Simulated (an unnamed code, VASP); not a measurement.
# Cross-check of SiGe (amorphous Si0.5Ge0.5) between VASP and the unnamed code

Wanted: the spread between two codes on one cell, functional and k mesh. The cell is taken from a series of runs on this material, whose earlier steps may have relaxed, scaled, displaced or heated it; both programs get it as it stands.

Method: plane waves, with VASP 6.6.1 beside it; PBE, in the unnamed code.

**1. The structure**

The cell holds 72 atoms: 36 Si and 36 Ge. Cell: a = 11.679 Å, b = 11.679 Å, c = 11.679 Å, α = 90.0°, β = 90.0°, γ = 90.0°. As first built, before any earlier steps moved the atoms or strained the cell (in the runner's words): 72 atoms (36 Si, 36 Ge) placed at random at 3.78 g/cm^3, melted at 3500 K for 10 ps at fixed volume with the Tersoff potential (Tersoff, Phys. Rev. B 39, 5566 (1989)). Quenched from 3500 K to 300 K at 20 K/ps and fixed volume, annealed at 800 K for 20 ps, held 5 ps, then minimised at fixed cell.

**2. The unnamed code: single point, PBE, pair 1**

The unnamed code runs on its default PAW (the set named soft_2) files.

With cell and atoms fixed, the geometry can't cause a difference; cores, projectors, grids and the points listed under the comparison can.

input.yaml

```yaml
crystal:
  lattice:
    - [11.6787, 0.0, 0.0]
    - [0.0, 11.6787, 0.0]
    - [0.0, 0.0, 11.6787]
  atoms:
    - { symbol: Si, position: [0.01354, 0.38361, 0.58753] }
    - { symbol: Si, position: [0.35753, 0.05133, 0.94584] }
    - { symbol: Si, position: [0.67482, 0.1183, 0.31924] }
    - { symbol: Si, position: [0.11459, 0.77685, 0.30202] }
    - { symbol: Si, position: [0.13662, 0.55763, 0.05737] }
    - { symbol: Si, position: [0.06253, 0.75754, 0.75629] }
    - { symbol: Si, position: [0.07356, 0.83161, 0.95043] }
    - { symbol: Si, position: [0.60169, 0.94036, 0.38326] }
    - { symbol: Si, position: [0.45373, 0.94072, 0.80472] }
    - { symbol: Si, position: [0.20376, 0.34927, 0.67759] }
    - { symbol: Si, position: [0.88123, 0.76496, 0.9926] }
    - { symbol: Si, position: [0.79254, 0.56578, 0.54467] }
    - { symbol: Si, position: [0.20897, 0.31361, 0.88279] }
    - { symbol: Si, position: [0.27823, 0.59406, 0.47059] }
    - { symbol: Si, position: [0.58846, 0.19404, 0.62484] }
    - { symbol: Si, position: [0.93731, 0.59622, 0.08769] }
    - { symbol: Si, position: [0.88288, 0.64658, 0.72053] }
    - { symbol: Si, position: [0.3029, 0.05568, 0.28205] }
    - { symbol: Si, position: [0.40778, 0.75619, 0.90905] }
    - { symbol: Si, position: [0.73494, 0.74614, 0.8344] }
    - { symbol: Si, position: [0.8208, 0.37408, 0.46698] }
    - { symbol: Si, position: [0.24996, 0.66961, 0.78806] }
    - { symbol: Si, position: [0.4619, 0.55748, 0.38807] }
    - { symbol: Si, position: [0.08348, 0.88095, 0.59865] }
    - { symbol: Si, position: [0.07086, 0.15448, 0.86547] }
    - { symbol: Si, position: [0.68157, 0.78711, 0.27431] }
    - { symbol: Si, position: [0.24139, 0.80204, 0.47697] }
    - { symbol: Si, position: [0.11064, 0.48194, 0.41742] }
    - { symbol: Si, position: [0.63563, 0.27349, 0.44417] }
    - { symbol: Si, position: [0.13107, 0.50936, 0.86431] }
    - { symbol: Si, position: [0.58932, 0.13962, 0.13675] }
    - { symbol: Si, position: [0.90382, 0.1914, 0.98844] }
    - { symbol: Si, position: [0.39577, 0.78996, 0.10837] }
    - { symbol: Si, position: [0.95049, 0.46294, 0.77302] }
    - { symbol: Si, position: [0.98402, 0.22882, 0.19176] }
    - { symbol: Si, position: [0.15714, 0.01511, 0.97906] }
    - { symbol: Ge, position: [0.59106, 0.58372, 0.55567] }
    - { symbol: Ge, position: [0.83212, 0.69547, 0.3938] }
    - { symbol: Ge, position: [0.25549, 0.38647, 0.09215] }
    - { symbol: Ge, position: [0.29835, 0.23498, 0.37736] }
    - { symbol: Ge, position: [0.47315, 0.35415, 0.34057] }
    - { symbol: Ge, position: [0.81061, 0.8865, 0.13936] }
    - { symbol: Ge, position: [0.31463, 0.51868, 0.66096] }
    - { symbol: Ge, position: [0.58897, 0.31202, 0.79489] }
    - { symbol: Ge, position: [0.47937, 0.33843, 0.11772] }
    - { symbol: Ge, position: [0.88202, 0.11881, 0.34353] }
    - { symbol: Ge, position: [0.98661, 0.60124, 0.2946] }
    - { symbol: Ge, position: [0.25806, 0.17993, 0.57964] }
    - { symbol: Ge, position: [0.74229, 0.05338, 0.02094] }
    - { symbol: Ge, position: [0.67162, 0.95827, 0.83736] }
    - { symbol: Ge, position: [0.88161, 0.40213, 0.26377] }
    - { symbol: Ge, position: [0.91397, 0.1802, 0.55336] }
    - { symbol: Ge, position: [0.7187, 0.91095, 0.54745] }
    - { symbol: Ge, position: [0.19301, 0.7476, 0.11177] }
    - { symbol: Ge, position: [0.11873, 0.05695, 0.17978] }
    - { symbol: Ge, position: [0.51553, 0.49752, 0.72993] }
    - { symbol: Ge, position: [0.56529, 0.62635, 0.8892] }
    - { symbol: Ge, position: [0.78513, 0.45697, 0.07463] }
    - { symbol: Ge, position: [0.74921, 0.0773, 0.66738] }
    - { symbol: Ge, position: [0.52644, 0.66554, 0.21766] }
    - { symbol: Ge, position: [0.96952, 0.93285, 0.27567] }
    - { symbol: Ge, position: [0.39642, 0.94933, 0.43781] }
    - { symbol: Ge, position: [0.91522, 0.86838, 0.47601] }
    - { symbol: Ge, position: [0.37579, 0.79642, 0.65386] }
    - { symbol: Ge, position: [0.80574, 0.35104, 0.89002] }
    - { symbol: Ge, position: [0.08086, 0.08637, 0.65488] }
    - { symbol: Ge, position: [0.41477, 0.2525, 0.92372] }
    - { symbol: Ge, position: [0.60219, 0.76985, 0.65324] }
    - { symbol: Ge, position: [0.42807, 0.06238, 0.62433] }
    - { symbol: Ge, position: [0.42982, 0.99975, 0.13054] }
    - { symbol: Ge, position: [0.15115, 0.33572, 0.27096] }
    - { symbol: Ge, position: [0.58741, 0.52159, 0.07503] }
kpoints:
  mp_grid: { grid: [1, 1, 1] }
hamiltonian:
  xc: pbe
scf:
  occupations: { method: fermi_dirac, width: 0.025 }
output:
  forces: true
```

The run is started by

```
dft run input.yaml --threads 4 --pin off --max-ram 8192MiB --backend cpu --events-out ev --progress --plain --runs-dir out
```

Numbers of over 12 decimals in the logs are rounded to 6 here.

The program printed:

```text
Engine: dft, aarch64-unknown-linux-gnu
Pseudopotentials: kind: paw
Pseudopotential: Si, paw, valence charge 4, recommended cutoff 420 eV (normal), Si.paw
Pseudopotential: Ge, paw, valence charge 14, recommended cutoff 420 eV (normal), Ge.paw
Functional definition: PBE
  parameter kappa = 0.804
  parameter beta = 0.066725
  exchange = pbe_x(kappa = kappa, mu = beta*pi^2/3)
  correlation = pbe_c(beta = beta)
Crystal: 72 atoms, lattice volume = 1592.882 Å³
Basis set: ecut = 420 eV, 31103 PW (Γ), exchange–correlation on 160×160×160 points (8 copies of the dense FFT grid, shifted against one another)
Bands: 396, of which v1, the nominal top of the filled ones, is band 324 counted from 1 (323 counted from 0)
Symmetry: 1 space group operations
Space group: P1 (ITA 1), of the structure as read, at distance tolerance 1.2e-4 Å
k-points: 1
Non-local potential: Si, projectors of the file, l = 0: 2, l = 1: 2, l = 2: 2
Non-local potential: Ge, projectors of the file, l = 0: 2, l = 1: 2, l = 2: 3, l = 3: 1
PAW form: soft (Blöchl's): semilocal exchange-correlation on the pseudo side does not see the compensation charge
PAW one-centre angular grid: Si, 110 points (default); XC on 64 Gauss nodes
PAW one-centre angular grid: Ge, 590 points (default); XC on 64 Gauss nodes
Initial density: superposition of atomic densities (neutral atoms: chi_scale 0, normalization atom), corrected by the library's trained network
Initial wavefunctions: pseudopotential atomic-orbital guess
Functional: x = pbe(κ = 0.804, μ = 0.219515), c = pbe(β = 0.066725)
SCF iter   1: F=—  HF=-177488.477597 eV  |F-HF|=—  |Δ(HF+E_count)|=         —  Δρ=4.05e-3  dr2=1.07e0  ethr=1.77e-3  ⟨swp⟩=6.0  Hψ=1522  notcnv=0  defer=1
preconditioner: auto → LDOS  [insulator: Δε(μ)=0.061 eV  Ē_g=7.526 eV  σ=0.025 eV  W_gap=0.55  n_scr=364 (ndim 8)  ℏωp=15.8 eV  f_vac=0.026  D(μ)=28.64/eV (n_scr^D=170)  ε∞_Penn≈5.4  β→1.0]
SCF iter   2: F=—  HF=-177488.376867 eV  |F-HF|=—  |Δ(HF+E_count)|=   1.01e-1  Δρ=2.32e-3  dr2=3.30e-1  ethr=1.65e-4  ⟨swp⟩=3.0  Hψ=568  notcnv=0  defer=60
SCF iter   3: F=—  HF=-177488.321912 eV  |F-HF|=—  |Δ(HF+E_count)|=   5.50e-2  Δρ=7.37e-4  dr2=4.41e-2  ethr=5.09e-5  ⟨swp⟩=3.0  Hψ=528  notcnv=0  defer=60
SCF iter   4: F=—  HF=-177488.317017 eV  |F-HF|=—  |Δ(HF+E_count)|=   4.89e-3  Δρ=2.97e-4  dr2=4.65e-3  ethr=6.80e-6  ⟨swp⟩=2.0  Hψ=516  notcnv=0  defer=60
SCF iter   5: F=—  HF=-177488.316512 eV  |F-HF|=—  |Δ(HF+E_count)|=   5.05e-4  Δρ=1.23e-4  dr2=8.29e-4  ethr=7.17e-7  ⟨swp⟩=2.0  Hψ=661  notcnv=0  defer=60
SCF iter   6: F=—  HF=-177488.316440 eV  |F-HF|=—  |Δ(HF+E_count)|=   7.20e-5  Δρ=5.23e-5  dr2=1.47e-4  ethr=1.28e-7  ⟨swp⟩=2.0  Hψ=660  notcnv=0  defer=60
SCF iter   7: F=—  HF=-177488.316411 eV  |F-HF|=—  |Δ(HF+E_count)|=   2.86e-5  Δρ=2.37e-5  dr2=2.93e-5  ethr=2.27e-8  ⟨swp⟩=2.0  Hψ=570  notcnv=0  defer=60
SCF iter   8: F=—  HF=-177488.316337 eV  |F-HF|=—  |Δ(HF+E_count)|=   7.39e-5  Δρ=1.06e-5  dr2=4.94e-6  ethr=4.52e-9  ⟨swp⟩=2.0  Hψ=626  notcnv=0  defer=60
SCF iter   9: F=—  HF=-177488.316337 eV  |F-HF|=—  |Δ(HF+E_count)|=   3.85e-7  Δρ=5.08e-6  dr2=1.04e-6  ethr=7.62e-10  ⟨swp⟩=2.0  Hψ=578  notcnv=0  defer=60
SCF iter  10: F=—  HF=-177488.316337 eV  |F-HF|=—  |Δ(HF+E_count)|=   7.26e-8  Δρ=2.42e-6  dr2=2.55e-7  ethr=1.61e-10  ⟨swp⟩=2.0  Hψ=570  notcnv=0  defer=60
SCF iter  11: F=-177488.316337 eV  HF=-177488.316337 eV  |F-HF|=5.53e-8  |Δ(HF+E_count)|=   1.96e-8  Δρ=1.25e-6  dr2=7.04e-8  ethr=1.54e-11  ⟨swp⟩=4.0  Hψ=1120  notcnv=0
SCF 1 converged in 11 iterations: F = -177488.316337 eV  dr2 = 7.04e-8
  greatest PAW one-centre occupation: 0.998 electrons in one spin orbital (limit 2), on the Ge atom at site 63 (counted from 0), in its partial waves of l = 2
SCF converged after 11 iterations
Free energy (F): -177488.316337 eV
Harris-Foulkes:  -177488.316337 eV  (|F-HF|=5.53e-8)
Internal energy: -177488.241412 eV  (E = F + TS)
E sigma→0 (E₀):  -177488.278874 eV
Entropy (-TS):   -0.074925 eV (-1.041 meV/atom)
Fermi energy:    7.044803 eV
--- Per-component energies (eV) ---
  E_band       = -5715.210726
  E_kinetic    = 5410.955073
  E_local      = -109019.843432  (includes V_loc(G=0)·N_el)
  E_nonlocal   = 15963.404798
  E_hartree    = 48601.928828
  E_xc         = -4686.660556
  E_vxc        = -3979.875171  (∫ρ·V_xc dr)
  E_paw        = -91137.340927  (= ΣΔE_a)
  E_vpaw       = -11293.735769  (= ΣTr[D̂ρ^β])
  E_aug_tail   = 0.011450  (compensation charges beyond the density's cutoff)
  E_ewald      = -42620.696647
  E_smearing   = -0.074925  (= −TS)
  E_closure    = -0.000000  (closes the sum)
  Σ components = -177488.316337   (vs F -177488.316337, Δ=0.00e0)
--- Forces (eV/Å), atoms counted from 1 ---
  atom   1  Si     0.54828876     0.17985005     0.41915498
  atom   2  Si    -0.01887446    -0.14770763     0.16549231
  atom   3  Si    -0.30677221     0.06487249     0.14678088
  atom   4  Si    -0.30827141     0.23001361     0.17787706
  atom   5  Si    -0.22804337    -0.23610436    -0.17772065
  atom   6  Si     0.38470563    -0.24675009     0.06969066
  atom   7  Si    -0.14199344     0.34582192     0.11222799
  atom   8  Si    -0.11810219    -0.22814450    -0.37937763
  atom   9  Si     0.12874268    -0.13669559     0.28780502
  atom  10  Si    -0.21090928    -0.29638912     0.17845442
  atom  11  Si     0.30667760     0.21202391     0.12810437
  atom  12  Si     0.37518567     0.04205272     0.27938975
  atom  13  Si    -0.29454755     0.06701721    -0.18127305
  atom  14  Si     0.18702374     0.28425796    -0.03832914
  atom  15  Si     0.15233726     0.05761809     0.02187114
  atom  16  Si     0.39662174    -0.05912484     0.12028689
  atom  17  Si    -0.36005280     0.01978559     0.07628428
  atom  18  Si     0.00081144    -0.12045447    -0.25755362
  atom  19  Si    -0.14299245    -0.01573196    -0.59569382
  atom  20  Si     0.31561421    -0.16903473     0.18055748
  atom  21  Si    -0.69233400    -0.10085400     0.19138704
  atom  22  Si    -0.34149387     0.23064351     0.34419931
  atom  23  Si    -0.31325902     0.25062465     0.11558135
  atom  24  Si     0.31256083    -0.34074458    -0.23752226
[...]
atom  65  Ge    -0.14131729    -0.27977501     0.01567413
  atom  66  Ge     0.34627617     0.01680146     0.27396251
  atom  67  Ge    -0.11492461     0.13994098    -0.14454224
  atom  68  Ge    -0.57244782     0.06627574    -0.22361463
  atom  69  Ge    -0.28517707    -0.25874081    -0.03447291
  atom  70  Ge     0.17230728     0.09168835    -0.10109204
  atom  71  Ge    -0.24795660     0.29676513     0.24431362
  atom  72  Ge     0.00205050     0.06829442    -0.10019082
  max |Σ_I F_I| component: 3.13e-5 eV/Å
```

The job ended after 18 s (4 threads of Arm Neoverse V1, shared host; peak memory 2 GiB).

In the SCF lines HF is the Harris–Foulkes energy and dr2 the Hartree energy of the density residual, in eV; the loop may stop once dr2 is under the threshold and the program's other checks hold. Hψ counts applications of the Hamiltonian.

**3. VASP: single point, PBE, pair 1**

The same cell, functional, mesh and smearing now go to VASP, with its own data sets.

Lines of VASP's logs that name or quote its potential files are left out.

INCAR

```
SYSTEM = SiGe
PREC = Accurate
ENCUT = 410
EDIFF = 1E-06
NELM = 120
ISMEAR = -1
SIGMA = 0.025
LREAL = Auto
ALGO = Normal
GGA = PE
NBANDS = 376
LORBIT = 11
LWAVE = .FALSE.
LCHARG = .FALSE.
ISIF = 2
LASPH = .TRUE.
GGA_COMPAT = .FALSE.
NCORE = 2
```

POSCAR

```
SiGe
1.0
   11.6787000000      0.0000000000      0.0000000000
    0.0000000000     11.6787000000      0.0000000000
    0.0000000000      0.0000000000     11.6787000000
Si Ge
36 36
Direct
    0.0135400000      0.3836100000      0.5875300000
    0.3575300000      0.0513300000      0.9458400000
    0.6748200000      0.1183000000      0.3192400000
    0.1145900000      0.7768500000      0.3020200000
    0.1366200000      0.5576300000      0.0573700000
    0.0625300000      0.7575400000      0.7562900000
    0.0735600000      0.8316100000      0.9504300000
    0.6016900000      0.9403600000      0.3832600000
    0.4537300000      0.9407200000      0.8047200000
    0.2037600000      0.3492700000      0.6775900000
    0.8812300000      0.7649600000      0.9926000000
    0.7925400000      0.5657800000      0.5446700000
    0.2089700000      0.3136100000      0.8827900000
    0.2782300000      0.5940600000      0.4705900000
    0.5884600000      0.1940400000      0.6248400000
    0.9373100000      0.5962200000      0.0876900000
    0.8828800000      0.6465800000      0.7205300000
    0.3029000000      0.0556800000      0.2820500000
    0.4077800000      0.7561900000      0.9090500000
    0.7349400000      0.7461400000      0.8344000000
    0.8208000000      0.3740800000      0.4669800000
    0.2499600000      0.6696100000      0.7880600000
    0.4619000000      0.5574800000      0.3880700000
    0.0834800000      0.8809500000      0.5986500000
    0.0708600000      0.1544800000      0.8654700000
    0.6815700000      0.7871100000      0.2743100000
    0.2413900000      0.8020400000      0.4769700000
    0.1106400000      0.4819400000      0.4174200000
    0.6356300000      0.2734900000      0.4441700000
    0.1310700000      0.5093600000      0.8643100000
    0.5893200000      0.1396200000      0.1367500000
    0.9038200000      0.1914000000      0.9884400000
    0.3957700000      0.7899600000      0.1083700000
    0.9504900000      0.4629400000      0.7730200000
    0.9840200000      0.2288200000      0.1917600000
    0.1571400000      0.0151100000      0.9790600000
    0.5910600000      0.5837200000      0.5556700000
    0.8321200000      0.6954700000      0.3938000000
    0.2554900000      0.3864700000      0.0921500000
    0.2983500000      0.2349800000      0.3773600000
    0.4731500000      0.3541500000      0.3405700000
    0.8106100000      0.8865000000      0.1393600000
    0.3146300000      0.5186800000      0.6609600000
    0.5889700000      0.3120200000      0.7948900000
    0.4793700000      0.3384300000      0.1177200000
    0.8820200000      0.1188100000      0.3435300000
    0.9866100000      0.6012400000      0.2946000000
    0.2580600000      0.1799300000      0.5796400000
    0.7422900000      0.0533800000      0.0209400000
    0.6716200000      0.9582700000      0.8373600000
    0.8816100000      0.4021300000      0.2637700000
    0.9139700000      0.1802000000      0.5533600000
    0.7187000000      0.9109500000      0.5474500000
    0.1930100000      0.7476000000      0.1117700000
    0.1187300000      0.0569500000      0.1797800000
    0.5155300000      0.4975200000      0.7299300000
    0.5652900000      0.6263500000      0.8892000000
    0.7851300000      0.4569700000      0.0746300000
    0.7492100000      0.0773000000      0.6673800000
    0.5264400000      0.6655400000      0.2176600000
    0.9695200000      0.9328500000      0.2756700000
    0.3964200000      0.9493300000      0.4378100000
    0.9152200000      0.8683800000      0.4760100000
    0.3757900000      0.7964200000      0.6538600000
    0.8057400000      0.3510400000      0.8900200000
    0.0808600000      0.0863700000      0.6548800000
    0.4147700000      0.2525000000      0.9237200000
    0.6021900000      0.7698500000      0.6532400000
    0.4280700000      0.0623800000      0.6243300000
    0.4298200000      0.9997500000      0.1305400000
    0.1511500000      0.3357200000      0.2709600000
    0.5874100000      0.5215900000      0.0750300000
```

KPOINTS

```
Automatic mesh
0
Gamma
1 1 1
0 0 0
```

Potentials, in the order of the species: Si and Ge_d (PBE family, release 64).

The run is started by

```
mpirun -np 8 vasp_gam
```

The program printed:

```text
[banner, memory and clock lines left out]
running    8 mpi-ranks, on    1 nodes
[...]
LDA part: xc-table for (Slater+PW92), standard interpolation
 POSCAR, INCAR and KPOINTS ok, starting setup
[...]
entering main loop
       N       E                     dE             d eps       ncg     rms          rms(c)
DAV:   1     0.128283388599E+05    0.12828E+05   -0.21915E+05   864   0.380E+03
DAV:   2     0.272065397497E+04   -0.10108E+05   -0.98053E+04   752   0.100E+03
DAV:   3     0.113476593157E+03   -0.26072E+04   -0.24886E+04   824   0.284E+02
DAV:   4    -0.310161698732E+03   -0.42364E+03   -0.39985E+03   888   0.115E+02
[...]
DAV:  17    -0.337676689343E+03   -0.42001E-05   -0.18936E-05   800   0.297E-02    0.253E-03
DAV:  18    -0.337676690733E+03   -0.13904E-05   -0.96105E-06   688   0.152E-02    0.142E-03
DAV:  19    -0.337676690896E+03   -0.16294E-06   -0.23109E-06   560   0.110E-02
   1 F= -.33767669E+03 E0= -.33763915E+03  d E =-.750905E-01
```

Hardware: 8 MPI ranks of Intel Xeon Platinum 8488C (Sapphire Rapids), shared host.

Parts of OUTCAR (step 3):

```text
 POSITION                                       TOTAL-FORCE (eV/Angst)
 -----------------------------------------------------------------------------------
      0.15813      4.48007      6.86159         0.548351      0.182717      0.421640
      4.17549      0.59947     11.04618        -0.017870     -0.150865      0.170388
      7.88102      1.38159      3.72831        -0.307359      0.064950      0.149237
      1.33826      9.07260      3.52720        -0.309149      0.229261      0.171023
      1.59554      6.51239      0.67001        -0.228819     -0.231781     -0.178796
      0.73027      8.84708      8.83248         0.387797     -0.244439      0.070072
      0.85909      9.71212     11.09979        -0.140942      0.346801      0.111184
      7.02696     10.98218      4.47598        -0.113389     -0.228536     -0.376110
      5.29898     10.98639      9.39808         0.125951     -0.136029      0.290452
      2.37965      4.07902      7.91337        -0.206774     -0.295092      0.176233
     10.29162      8.93374     11.59228         0.307007      0.213956      0.134718
      9.25584      6.60757      6.36104         0.370328      0.046495      0.274155
      2.44050      3.66256     10.30984        -0.296013      0.066564     -0.184654
      3.24936      6.93785      5.49588         0.186577      0.283045     -0.035512
[...]
-----------------------------------------------------------------------------------
    total drift:                               -0.002276     -0.003948     -0.004351

  FREE ENERGIE OF THE ION-ELECTRON SYSTEM (eV)
  ---------------------------------------------------
  free  energy   TOTEN  =      -337.6766908961 eV

  energy  without entropy=     -337.6016003938  energy(sigma->0) =     -337.63914564
```

The run ends at a pressure of -0.48 GPa, with forces up to 0.96 eV/Å.

**4. Comparison**

Known differences besides the potentials themselves: the cutoff is 420 eV in the unnamed code and 410 eV in VASP (PREC = Accurate, projectors in real space). Total energies have different zeros and are not compared.

Forces on 10 of the 72 atoms, those with the largest forces and the largest differences (eV/Å; atoms numbered as in POSCAR):

```csv
atom,"unnamed code x, y, z","VASP x, y, z"
Si1,"0.548, 0.180, 0.419","0.548, 0.183, 0.422"
Si12,"0.375, 0.042, 0.279","0.370, 0.046, 0.274"
Si19,"-0.143, -0.016, -0.596","-0.140, -0.018, -0.594"
Si21,"-0.692, -0.101, 0.191","-0.694, -0.098, 0.191"
Si27,"-0.692, -0.063, -0.659","-0.694, -0.066, -0.660"
Si36,"0.020, -0.158, -0.811","0.019, -0.158, -0.812"
Ge40,"0.134, -0.207, 0.139","0.130, -0.212, 0.134"
Ge59,"0.005, -0.008, 0.440","-0.003, -0.007, 0.437"
Ge64,"0.526, 0.313, 0.200","0.525, 0.314, 0.200"
Ge68,"-0.572, 0.066, -0.224","-0.569, 0.065, -0.226"
```

The forces differ by 2.8 meV/Å r.m.s., which is 1.1 % of the r.m.s. force of 0.242 eV/Å (both taken over all components).

(Continued in part 2 of 2.)

[Lines on the potential files, build, host, timing and source positions are cut from VASP's logs without a mark.]

[Logs are printed without paths, hosts, clocks, repeated set-up lines and the standing remarks that a program may print on its own settings, such as how far it seeks lower states.]

[Hosts, paths, dates, database ids (printed as entryN), source tags and the programs' standing remarks are cut or masked in the printed files.]

[VASP runs that did not converge can be left out without a line of their own.]
